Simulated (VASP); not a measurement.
# How SCF threshold and smearing change a VASP run on LaSiGeOs2, part 2 of 5

How sensitive are energy, pressure and forces of LaSiGeOs2 to the SCF threshold and smearing? The atoms are off their equilibrium sites, so that forces can be compared too. The series runs use PBEsol, on a cell relaxed with PBE. The cell is invented: it takes the structure of a Materials Project entry for CeSiGePd2 (space group 107 there), with some of its atoms replaced by other elements, volume scaled by an estimate. It may not be a known or stable phase.

VASP 6.6.1, plane waves and PAW; the level of theory is named at each step.

Still holding for the runs below: This run has no spin polarisation. Its electron count is odd, so without a moment it is a metal by construction. The k-mesh is coarse for a metal.

So far. Step 2 (Rough relaxation of the start cell): It ends with a largest force of 0.021 eV/Å and a pressure of -0.09 GPa. The relaxed cell has a = 4.269, c = 10.176 Å (conventional setting).

### 3. Second relaxation

Level of this step: PBE; plane waves and PAW (Os, La, Ge_d, Si); invented cell (VASP).

The basis stayed that of the start cell while the cell moved. A rerun from the cell reached resets it; the error of the finite cutoff stays.

File INCAR:

```
SYSTEM = LaSiGeOs2
PREC = Normal
ENCUT = 410
EDIFF = 1E-05
NELM = 60
ISMEAR = -1
SIGMA = 0.05
LREAL = .FALSE.
ALGO = Fast
GGA = PE
NBANDS = 28
LORBIT = 11
LWAVE = .FALSE.
LCHARG = .FALSE.
KPAR = 2
IBRION = 2
NSW = 40
ISIF = 3
EDIFFG = -0.04
```

File POSCAR:

```
LaSiGeOs2
1.0
   -2.1344251828      2.1344251828      5.0878916464
    2.1344251828     -2.1344251828      5.0878916464
    2.1344251828      2.1344251828     -5.0878916464
Os La Ge Si
2 1 1 1
Direct
    0.7547656033      0.2547656033      0.5000000000
    0.2547656033      0.7547656033      0.5000000000
    0.0003406408      0.0003406408      0.0000000000
    0.6282599281      0.6282599281      0.0000000000
    0.3618692245      0.3618692245      0.0000000000
```

File KPOINTS:

```
Automatic mesh
0
Gamma
5 5 5
0 0 0
```

PAW data sets: Os, La, Ge_d and Si (PBE family, release 64).

Run with:

```sh
> mpirun -np 2 vasp_std
```

Output:

```text
[... set-up lines as in an earlier step ...]
 entering main loop
       N       E                     dE             d eps       ncg     rms          rms(c)
DAV:   1     0.369927118394E+03    0.36993E+03   -0.16127E+04  1096   0.247E+03
DAV:   2     0.451529258782E+02   -0.32477E+03   -0.30696E+03  1136   0.538E+02
DAV:   3    -0.320096026343E+02   -0.77163E+02   -0.73711E+02  1332   0.198E+02
DAV:   4    -0.412982103659E+02   -0.92886E+01   -0.88957E+01  1836   0.663E+01
DAV:   5    -0.419362015385E+02   -0.63799E+00   -0.61780E+00  1588   0.133E+01    0.208E+01
RMM:   6    -0.401856506509E+02    0.17506E+01   -0.11373E+01  1621   0.206E+01    0.477E+00
RMM:   7    -0.401688797179E+02    0.16771E-01   -0.31739E+00  1640   0.106E+01    0.460E+00
RMM:   8    -0.401262089941E+02    0.42671E-01   -0.87301E-01  1658   0.515E+00    0.155E+00
RMM:   9    -0.401276632849E+02   -0.14543E-02   -0.17241E-01  1746   0.293E+00    0.164E+00
RMM:  10    -0.401361876851E+02   -0.85244E-02   -0.10799E-01  1797   0.128E+00    0.413E-01
RMM:  11    -0.401382836068E+02   -0.20959E-02   -0.30850E-02  1777   0.106E+00    0.544E-01
RMM:  12    -0.401401390643E+02   -0.18555E-02   -0.21048E-02  1765   0.579E-01    0.166E-01
RMM:  13    -0.401411095201E+02   -0.97046E-03   -0.98367E-03  1746   0.415E-01    0.158E-01
RMM:  14    -0.401417907285E+02   -0.68121E-03   -0.69823E-03  1715   0.323E-01    0.700E-02
RMM:  15    -0.401421495527E+02   -0.35882E-03   -0.36168E-03  1682   0.266E-01    0.284E-02
RMM:  16    -0.401424318759E+02   -0.28232E-03   -0.28385E-03  1629   0.221E-01    0.284E-02
RMM:  17    -0.401425928528E+02   -0.16098E-03   -0.16612E-03  1576   0.199E-01    0.959E-03
RMM:  18    -0.401427240472E+02   -0.13119E-03   -0.13606E-03  1544   0.175E-01    0.160E-02
RMM:  19    -0.401428051599E+02   -0.81113E-04   -0.82401E-04  1461   0.161E-01    0.776E-03
RMM:  20    -0.401428643396E+02   -0.59180E-04   -0.61881E-04  1395   0.149E-01    0.914E-03
RMM:  21    -0.401429164529E+02   -0.52113E-04   -0.48261E-04  1344   0.138E-01    0.574E-03
RMM:  22    -0.401429550837E+02   -0.38631E-04   -0.38937E-04  1305   0.128E-01    0.857E-03
RMM:  23    -0.401429855618E+02   -0.30478E-04   -0.31126E-04  1255   0.121E-01    0.788E-03
RMM:  24    -0.401430067859E+02   -0.21224E-04   -0.22487E-04  1221   0.115E-01    0.964E-03
RMM:  25    -0.401430218145E+02   -0.15029E-04   -0.15798E-04  1187   0.114E-01    0.929E-03
RMM:  26    -0.401430339774E+02   -0.12163E-04   -0.12540E-04  1168   0.108E-01    0.103E-02
RMM:  27    -0.401430428259E+02   -0.88485E-05   -0.91670E-05  1141   0.106E-01
   1 F= -.40143043E+02 E0= -.40134426E+02  d E =-.401430E+02
 curvature:   0.00 expect dE= 0.000E+00 dE for cont linesearch  0.000E+00
 trial: gam= 0.00000 g(F)=  0.722E-04 g(S)=  0.125E-04 ort = 0.000E+00 (trialstep = 0.100E+01)
 search vector abs. value=  0.847E-04
 reached required accuracy - stopping structural energy minimisation
```

The job ended after 17 s (2 MPI ranks of Intel Xeon 6975P-C (Granite Rapids), shared host; peak memory 0.38 GiB).

OUTCAR, selected parts (step 3):

```text
  LATTYP: Found a body centered tetragonal cell.
 ALAT       =     4.2688503656
 C/A-ratio  =     2.3837292061

The static configuration has the point symmetry C_4v.

 Found     18 irreducible k-points:

   ENCUT  =  410.0 eV  30.13 Ry    5.49 a.u.   9.77  9.77  9.77*2*pi/ulx,y,z

   NELECT =      45.0000    total number of electrons

 E-fermi :   8.4236

 k-point     1 :       0.0000    0.0000    0.0000
  band No.  band energies     occupation
    ...
     19       7.1333      2.00000
     20       7.7663      2.00000
     21       7.9632      1.99980
     22       7.9632      1.99980
     23       8.0829      1.99781
     24       9.2207      0.00000
     25      10.3718      0.00000
     26      10.3995      0.00000
     27      11.0492      0.00000
     28      11.1942      0.00000

 k-point     2 :       0.2000    0.0000   -0.0000
  band No.  band energies     occupation
    ...
     19       7.2981      2.00000
     20       7.6300      2.00000
     21       7.7124      2.00000
     22       7.9168      1.99992
     23       8.1188      1.99551
     24       8.7439      0.00330
     25      10.1225      0.00000
     26      10.6397      0.00000
     27      11.0556      0.00000
     28      11.1908      0.00000

  Total       -0.0055529     -0.0055529     -0.0350936      0.0000000     -0.0000000      0.0000000
  in kB       -0.0959555     -0.0959555     -0.6064277      0.0000000     -0.0000000      0.0000000
  external PRESSURE =      -0.2661129 kB  Pullay stress =       0.0000000 kB

 POSITION                                       TOTAL-FORCE (eV/Angst)
 -----------------------------------------------------------------------------------
      0.00000      2.13443      2.59244         0.000000     -0.000000     -0.015533
      2.13443      0.00000      2.59244        -0.000000      0.000000     -0.015533
      0.00000      0.00000      0.00347         0.000000      0.000000      0.023432
      0.00000      0.00000      6.39304        -0.000000     -0.000000      0.018590
      0.00000      0.00000      3.68230        -0.000000     -0.000000     -0.010956
 -----------------------------------------------------------------------------------
    total drift:                               -0.000022     -0.000022      0.004353

  FREE ENERGIE OF THE ION-ELECTRON SYSTEM (eV)
  ---------------------------------------------------
  free  energy   TOTEN  =       -40.1430428259 eV

  energy  without entropy=      -40.1258098730  energy(sigma->0) =      -40.13442635

 total charge
# of ion       s       p       d       f       tot
--------------------------------------------------
    1        0.590   0.574   6.198   0.000   7.361
    2        0.590   0.574   6.198   0.000   7.361
    3        2.021   5.653   0.716   0.150   8.539
    4        1.101   1.331  10.106   0.000  12.539
    5        0.744   0.922   0.000   0.000   1.666
--------------------------------------------------
tot          5.046   9.053  23.217   0.150  37.467

[... 5 parts as in an earlier step ...]

[... 7 further parts left out ...]
```

CONTCAR:

```
LaSiGeOs2
   1.00000000000000
    -2.1344251827999998    2.1344251827999998    5.0878916464000001
     2.1344251827999998   -2.1344251827999998    5.0878916464000001
     2.1344251827999998    2.1344251827999998   -5.0878916464000001
  Os              La              Ge              Si
     2     1     1     1
Direct
     0.7547656033000010    0.2547656033000010    0.5000000000000000
     0.2547656033000010    0.7547656033000010    0.5000000000000000
     0.0003406407999975    0.0003406407999975    0.0000000000000000
     0.6282599281000003    0.6282599281000003    0.0000000000000000
     0.3618692244999977    0.3618692244999977    0.0000000000000000
```

Little changed from the start: no atom moved by 0.005 Å and no cell edge by 0.1 %.

Numbers from this step:

```
free energy (TOTEN)             : -40.14 eV
energy at zero smearing         : -40.13 eV
pressure                        : -0.02661 GPa
SCF cycles over all ionic steps : 27
```

It ends with a largest force of 0.023 eV/Å and a pressure of -0.03 GPa. The volume moved by under 0.01 %: the run met its threshold at the first step.

### 4. SCF threshold: EDIFF = 0.01

This step: PBEsol; plane waves and PAW (Os, La, Ge_d, Si); invented cell (VASP 6.6.1).

EDIFF stops the electronic loop; forces need it tighter than energies do. PBEsol restores the gradient expansion of exchange and is tuned for the cells of solids.

File INCAR:

```
SYSTEM = LaSiGeOs2
PREC = Accurate
ENCUT = 410
EDIFF = 0.01
NELM = 100
ISMEAR = -1
SIGMA = 0.05
LREAL = .FALSE.
ALGO = Normal
GGA = PS
NBANDS = 28
LORBIT = 11
LWAVE = .FALSE.
LCHARG = .FALSE.
KPAR = 2
ISIF = 2
```

File POSCAR:

```
LaSiGeOs2
1.0
   -2.1344251828      2.1344251828      5.0878916464
    2.1344251828     -2.1344251828      5.0878916464
    2.1344251828      2.1344251828     -5.0878916464
Os La Ge Si
2 1 1 1
Direct
    0.7549910000      0.2515410000      0.4941250000
    0.2533760000      0.7544280000      0.5054830000
    0.0018320000      0.0089160000      0.0106990000
    0.6221120000      0.6268020000     -0.0019510000
    0.3476860000      0.3596940000     -0.0099280000
```

File KPOINTS:

```
Automatic mesh
0
Gamma
6 6 7
0 0 0
```

The structure was displaced a little from the last result, to break its symmetry.

Run with:

```sh
> mpirun -np 2 vasp_std
```

Output:

```text
[banner, memory and clock lines left out]
running    2 mpi-ranks, on    1 nodes
 distrk:  each k-point on    1 cores,    2 groups
 distr:  one band on    1 cores,    1 groups

 POSCAR found type information on POSCAR OsLaGeSi
 POSCAR found :  4 types and       5 ions
|                                                                             |
|               ----> ADVICE to this user running VASP <----                  |
|                                                                             |
|     You enforced a specific xc type in the INCAR file but a different       |
|     [... a line on the potential file left out ...]
|     I HOPE YOU KNOW WHAT YOU ARE DOING!                                     |
|                                                                             |

 LDA part: xc-table for (Slater+PW92), standard interpolation
|                                                                             |
|           W    W    AA    RRRRR   N    N  II  N    N   GGGG   !!!           |
|           W    W   A  A   R    R  NN   N  II  NN   N  G    G  !!!           |
|           W    W  A    A  R    R  N N  N  II  N N  N  G       !!!           |
|           W WW W  AAAAAA  RRRRR   N  N N  II  N  N N  G  GGG   !            |
|           WW  WW  A    A  R   R   N   NN  II  N   NN  G    G                |
|           W    W  A    A  R    R  N    N  II  N    N   GGGG   !!!           |
|                                                                             |
|     Your reciprocal lattice and k-lattice belong to different lattice       |
|     classes:                                                                |
|                                                                             |
|        The reciprocal lattice is body-centered tetragonal,                  |
|        whereas your k-lattice is base-centered monoclinic.                  |
|                                                                             |
|     Results are often still useful ...                                      |
|                                                                             |

 POSCAR, INCAR and KPOINTS ok, starting setup
 FFT: planning ... GRIDC
 FFT: planning ... GRID_SOFT
 FFT: planning ... GRID
 WAVECAR not read
 entering main loop
       N       E                     dE             d eps       ncg     rms          rms(c)
DAV:   1     0.364721554820E+03    0.36472E+03   -0.16253E+04  7892   0.250E+03
DAV:   2     0.415270049859E+02   -0.32319E+03   -0.30585E+03  8064   0.543E+02
DAV:   3    -0.347022859854E+02   -0.76229E+02   -0.72579E+02  9220   0.197E+02
DAV:   4    -0.446274239421E+02   -0.99251E+01   -0.94266E+01 13016   0.666E+01
DAV:   5    -0.453190402129E+02   -0.69162E+00   -0.66129E+00 11296   0.140E+01    0.215E+01
DAV:   6    -0.440454391695E+02    0.12736E+01   -0.21093E+01 13544   0.211E+01    0.576E+00
DAV:   7    -0.434324211567E+02    0.61302E+00   -0.54674E+00 12816   0.137E+01    0.605E+00
DAV:   8    -0.433284038277E+02    0.10402E+00   -0.49744E-01 10864   0.424E+00    0.114E+00
DAV:   9    -0.433160965699E+02    0.12307E-01   -0.13838E-01 10932   0.256E+00    0.336E-01
DAV:  10    -0.433153086916E+02    0.78788E-03   -0.92207E-03  5324   0.106E+00
   1 F= -.43315309E+02 E0= -.43304252E+02  d E =-.221132E-01
```

Wall time 53 s (2 MPI ranks); peak memory 0.92 GiB.

From OUTCAR (step 4):

```text
 Subroutine GETGRP returns: Found  1 space group operations
 (whereof  1 operations were pure point group operations)

The static configuration has the point symmetry C_1 .

 Found    128 irreducible k-points:

   k-points           NKPTS =    128   k-points in BZ     NKDIM =    128   number of bands    NBANDS=     28

   dimension x,y,z NGX =    40 NGY =   40 NGZ =   40
   dimension x,y,z NGXF=    80 NGYF=   80 NGZF=   80

   NELECT =      45.0000    total number of electrons

 E-fermi :   8.2823

 k-point     1 :       0.0000    0.0000    0.0000
  band No.  band energies     occupation
    ...
     19       6.9918      2.00000
     20       7.5950      2.00000
     21       7.7808      1.99991
     22       7.8195      1.99981
     23       7.9181      1.99863
     24       8.4914      0.03004
     25      10.1513      0.00000
     26      10.2485      0.00000
     27      10.2991      0.00000
     28      10.9547      0.00000

 k-point     2 :       0.1667    0.0000   -0.0000
  band No.  band energies     occupation
    ...
     19       7.1838      2.00000
     20       7.5411      2.00000
     21       7.5889      2.00000
     22       7.7737      1.99992
     23       8.0068      1.99194
     24       8.4947      0.02817
     25       9.9362      0.00000
     26      10.2910      0.00000
     27      10.3663      0.00000
     28      10.9907      0.00000

  Total       -3.1392311     -2.0713380     -2.0349700      0.0473454      0.2008321      0.3379495
  in kB      -54.2468041    -35.7933080    -35.1648590      0.8181415      3.4704361      5.8398636
  external PRESSURE =     -41.7349903 kB  Pullay stress =       0.0000000 kB

 POSITION                                       TOTAL-FORCE (eV/Angst)
 -----------------------------------------------------------------------------------
     -0.01990      2.12925      2.60707         0.370321     -0.467440     -0.516757
      2.14837      0.00946      2.55575        -0.206439     -0.296960      0.050821
      0.03796      0.00772      0.00025        -0.167862     -0.141878     -0.037903
      2.14027      2.12025      1.27637        -0.147116      0.250651      0.390088
      2.13886      2.08760     -1.43831         0.151096      0.655627      0.113751
 -----------------------------------------------------------------------------------
    total drift:                               -0.000533      0.003684     -0.018501

  FREE ENERGIE OF THE ION-ELECTRON SYSTEM (eV)
  ---------------------------------------------------
  free  energy   TOTEN  =       -43.3153086916 eV

  energy  without entropy=      -43.2931955266  energy(sigma->0) =      -43.30425211

 total charge
# of ion       s       p       d       f       tot
--------------------------------------------------
    1        0.589   0.574   6.204   0.000   7.366
    2        0.588   0.574   6.207   0.000   7.369
    3        2.042   5.633   0.716   0.148   8.539
    4        1.101   1.323  10.103   0.000  12.526
    5        0.746   0.921   0.000   0.000   1.667
--------------------------------------------------
tot          5.066   9.024  23.229   0.148  37.467

[... 3 parts as in an earlier step ...]

[... 7 further parts left out ...]
```

The PAW data sets were made with PBE, which is usual practice but a small mismatch for other functionals.

Numbers from this step:

```yaml
electronic_steps: 10
irreducible_k_points: 128
symmetry_operations: 1
free_energy_toten: -43.32 eV
energy_at_zero_smearing: -43.30 eV
fermi_energy: 8.282 eV
pressure: -4.173 GPa
```

The series starts at -8.6609 eV an atom and -4.17 GPa, after 10 cycles in 53 s.

### 5. SCF threshold: EDIFF = 0.001

INCAR, as its differences from that of step 4:

```diff
@@ -3,3 +3,3 @@
 ENCUT = 410
-EDIFF = 0.01
+EDIFF = 0.001
 NELM = 100
```

POSCAR is that of step 4.

KPOINTS is that of step 4.

Run with:

```sh
> mpirun -np 2 vasp_std
```

Output:

```text
[banner, memory and clock lines left out]
running    2 mpi-ranks, on    1 nodes
[...]
[... a notice as in an earlier step ...]

 LDA part: xc-table for (Slater+PW92), standard interpolation
 [... a notice as in an earlier step ...]

 POSCAR, INCAR and KPOINTS ok, starting setup
[...]
entering main loop
       N       E                     dE             d eps       ncg     rms          rms(c)
[... 7 cycles as in an earlier step ...]
DAV:   8    -0.433284160675E+02    0.10401E+00   -0.49756E-01 10952   0.424E+00    0.114E+00
DAV:   9    -0.433163753992E+02    0.12041E-01   -0.14104E-01 13924   0.256E+00    0.339E-01
DAV:  10    -0.433158133937E+02    0.56201E-03   -0.10844E-02 10220   0.663E-01    0.224E-01
DAV:  11    -0.433156766608E+02    0.13673E-03   -0.24072E-03  5508   0.406E-01
   1 F= -.43315677E+02 E0= -.43304596E+02  d E =-.221621E-01
```

It took 59 s on 2 MPI ranks; peak memory 0.92 GiB; 1.9 min of CPU time.

From OUTCAR (step 5):

```text
  Total       -3.5543292     -2.4345577     -2.6240280      0.0448602      0.1925686      0.3454532
  in kB      -61.4198162    -42.0698468    -45.3439487      0.7751972      3.3276405      5.9695295
  external PRESSURE =     -49.6112039 kB  Pullay stress =       0.0000000 kB

 POSITION                                       TOTAL-FORCE (eV/Angst)
 -----------------------------------------------------------------------------------
     -0.01990      2.12925      2.60707         0.371156     -0.466359     -0.521958
      2.14837      0.00946      2.55575        -0.207833     -0.297079      0.042054
      0.03796      0.00772      0.00025        -0.170498     -0.142919     -0.033704
      2.14027      2.12025      1.27637        -0.145331      0.250665      0.367784
      2.13886      2.08760     -1.43831         0.152506      0.655692      0.145824
 -----------------------------------------------------------------------------------
    total drift:                               -0.003227     -0.000990      0.000228

  FREE ENERGIE OF THE ION-ELECTRON SYSTEM (eV)
  ---------------------------------------------------
  free  energy   TOTEN  =       -43.3156766608 eV

  energy  without entropy=      -43.2935145523  energy(sigma->0) =      -43.30459561

[... 2 parts as in an earlier step ...]

[... 1 further part left out ...]
[key lines of the parts left out:]
E-fermi :   8.2893
```

Against the run before the energy moves by -0.07 meV an atom and the pressure by -0.79 GPa, after 11 cycles in 59 s.

### 6. SCF threshold: EDIFF = 1E-04

INCAR, as its differences from that of step 5:

```diff
@@ -3,3 +3,3 @@
 ENCUT = 410
-EDIFF = 0.001
+EDIFF = 1E-04
 NELM = 100
```

POSCAR is that of step 5.

KPOINTS is that of step 5.

Run with:

```sh
> mpirun -np 2 vasp_std
```

Output:

```text
[... set-up lines as in an earlier step ...]
 entering main loop
       N       E                     dE             d eps       ncg     rms          rms(c)
[... 8 cycles as in an earlier step ...]
DAV:   9    -0.433163759819E+02    0.12040E-01   -0.14104E-01 13964   0.256E+00    0.339E-01
DAV:  10    -0.433158154593E+02    0.56052E-03   -0.10854E-02 10324   0.662E-01    0.224E-01
DAV:  11    -0.433158191295E+02   -0.36702E-05   -0.38162E-03 13924   0.404E-01    0.113E-01
DAV:  12    -0.433157760509E+02    0.43079E-04   -0.71931E-04 10576   0.173E-01
   1 F= -.43315776E+02 E0= -.43304731E+02  d E =-.220907E-01
```

Wall time 67 s (2 MPI ranks); peak memory 0.91 GiB.

OUTCAR, selected parts (step 6):

```text
  Total       -3.5797497     -2.4710218     -2.5687728      0.0450821      0.1944414      0.3430074
  in kB      -61.8590903    -42.6999579    -44.3891225      0.7790312      3.3600026      5.9272648
  external PRESSURE =     -49.6493902 kB  Pullay stress =       0.0000000 kB

 POSITION                                       TOTAL-FORCE (eV/Angst)
 -----------------------------------------------------------------------------------
     -0.01990      2.12925      2.60707         0.370733     -0.464666     -0.523563
      2.14837      0.00946      2.55575        -0.208254     -0.296239      0.040149
      0.03796      0.00772      0.00025        -0.168302     -0.143195     -0.030979
      2.14027      2.12025      1.27637        -0.145516      0.249643      0.383854
      2.13886      2.08760     -1.43831         0.151339      0.654457      0.130539
 -----------------------------------------------------------------------------------
    total drift:                                0.000176      0.000144      0.002000

  FREE ENERGIE OF THE ION-ELECTRON SYSTEM (eV)
  ---------------------------------------------------
  free  energy   TOTEN  =       -43.3157760509 eV

  energy  without entropy=      -43.2936853483  energy(sigma->0) =      -43.30473070

[... 2 parts as in an earlier step ...]

[... 1 further part left out ...]
[key lines of the parts left out:]
E-fermi :   8.2867
```

Against the run before the energy moves by -0.03 meV an atom while the pressure stays within 0.01 GPa, after 12 cycles in 67 s.

[end of part 2 of 5]

[Lines on the potential files, build, host, timing and source positions are cut from VASP's logs without a mark.]

[Logs are printed without paths, hosts, clocks, repeated set-up lines and the standing remarks that a program may print on its own settings, such as how far it seeks lower states.]

[Hosts, paths, dates, database ids (printed as entryN), source tags and the programs' standing remarks are cut or masked in the printed files.]

[A measured line is paired with the nearest computed mode of its activity, which favours agreement.]

[In band tables of VASP the shares of atoms and orbitals are scaled to a sum of 1 inside the atoms' spheres.]
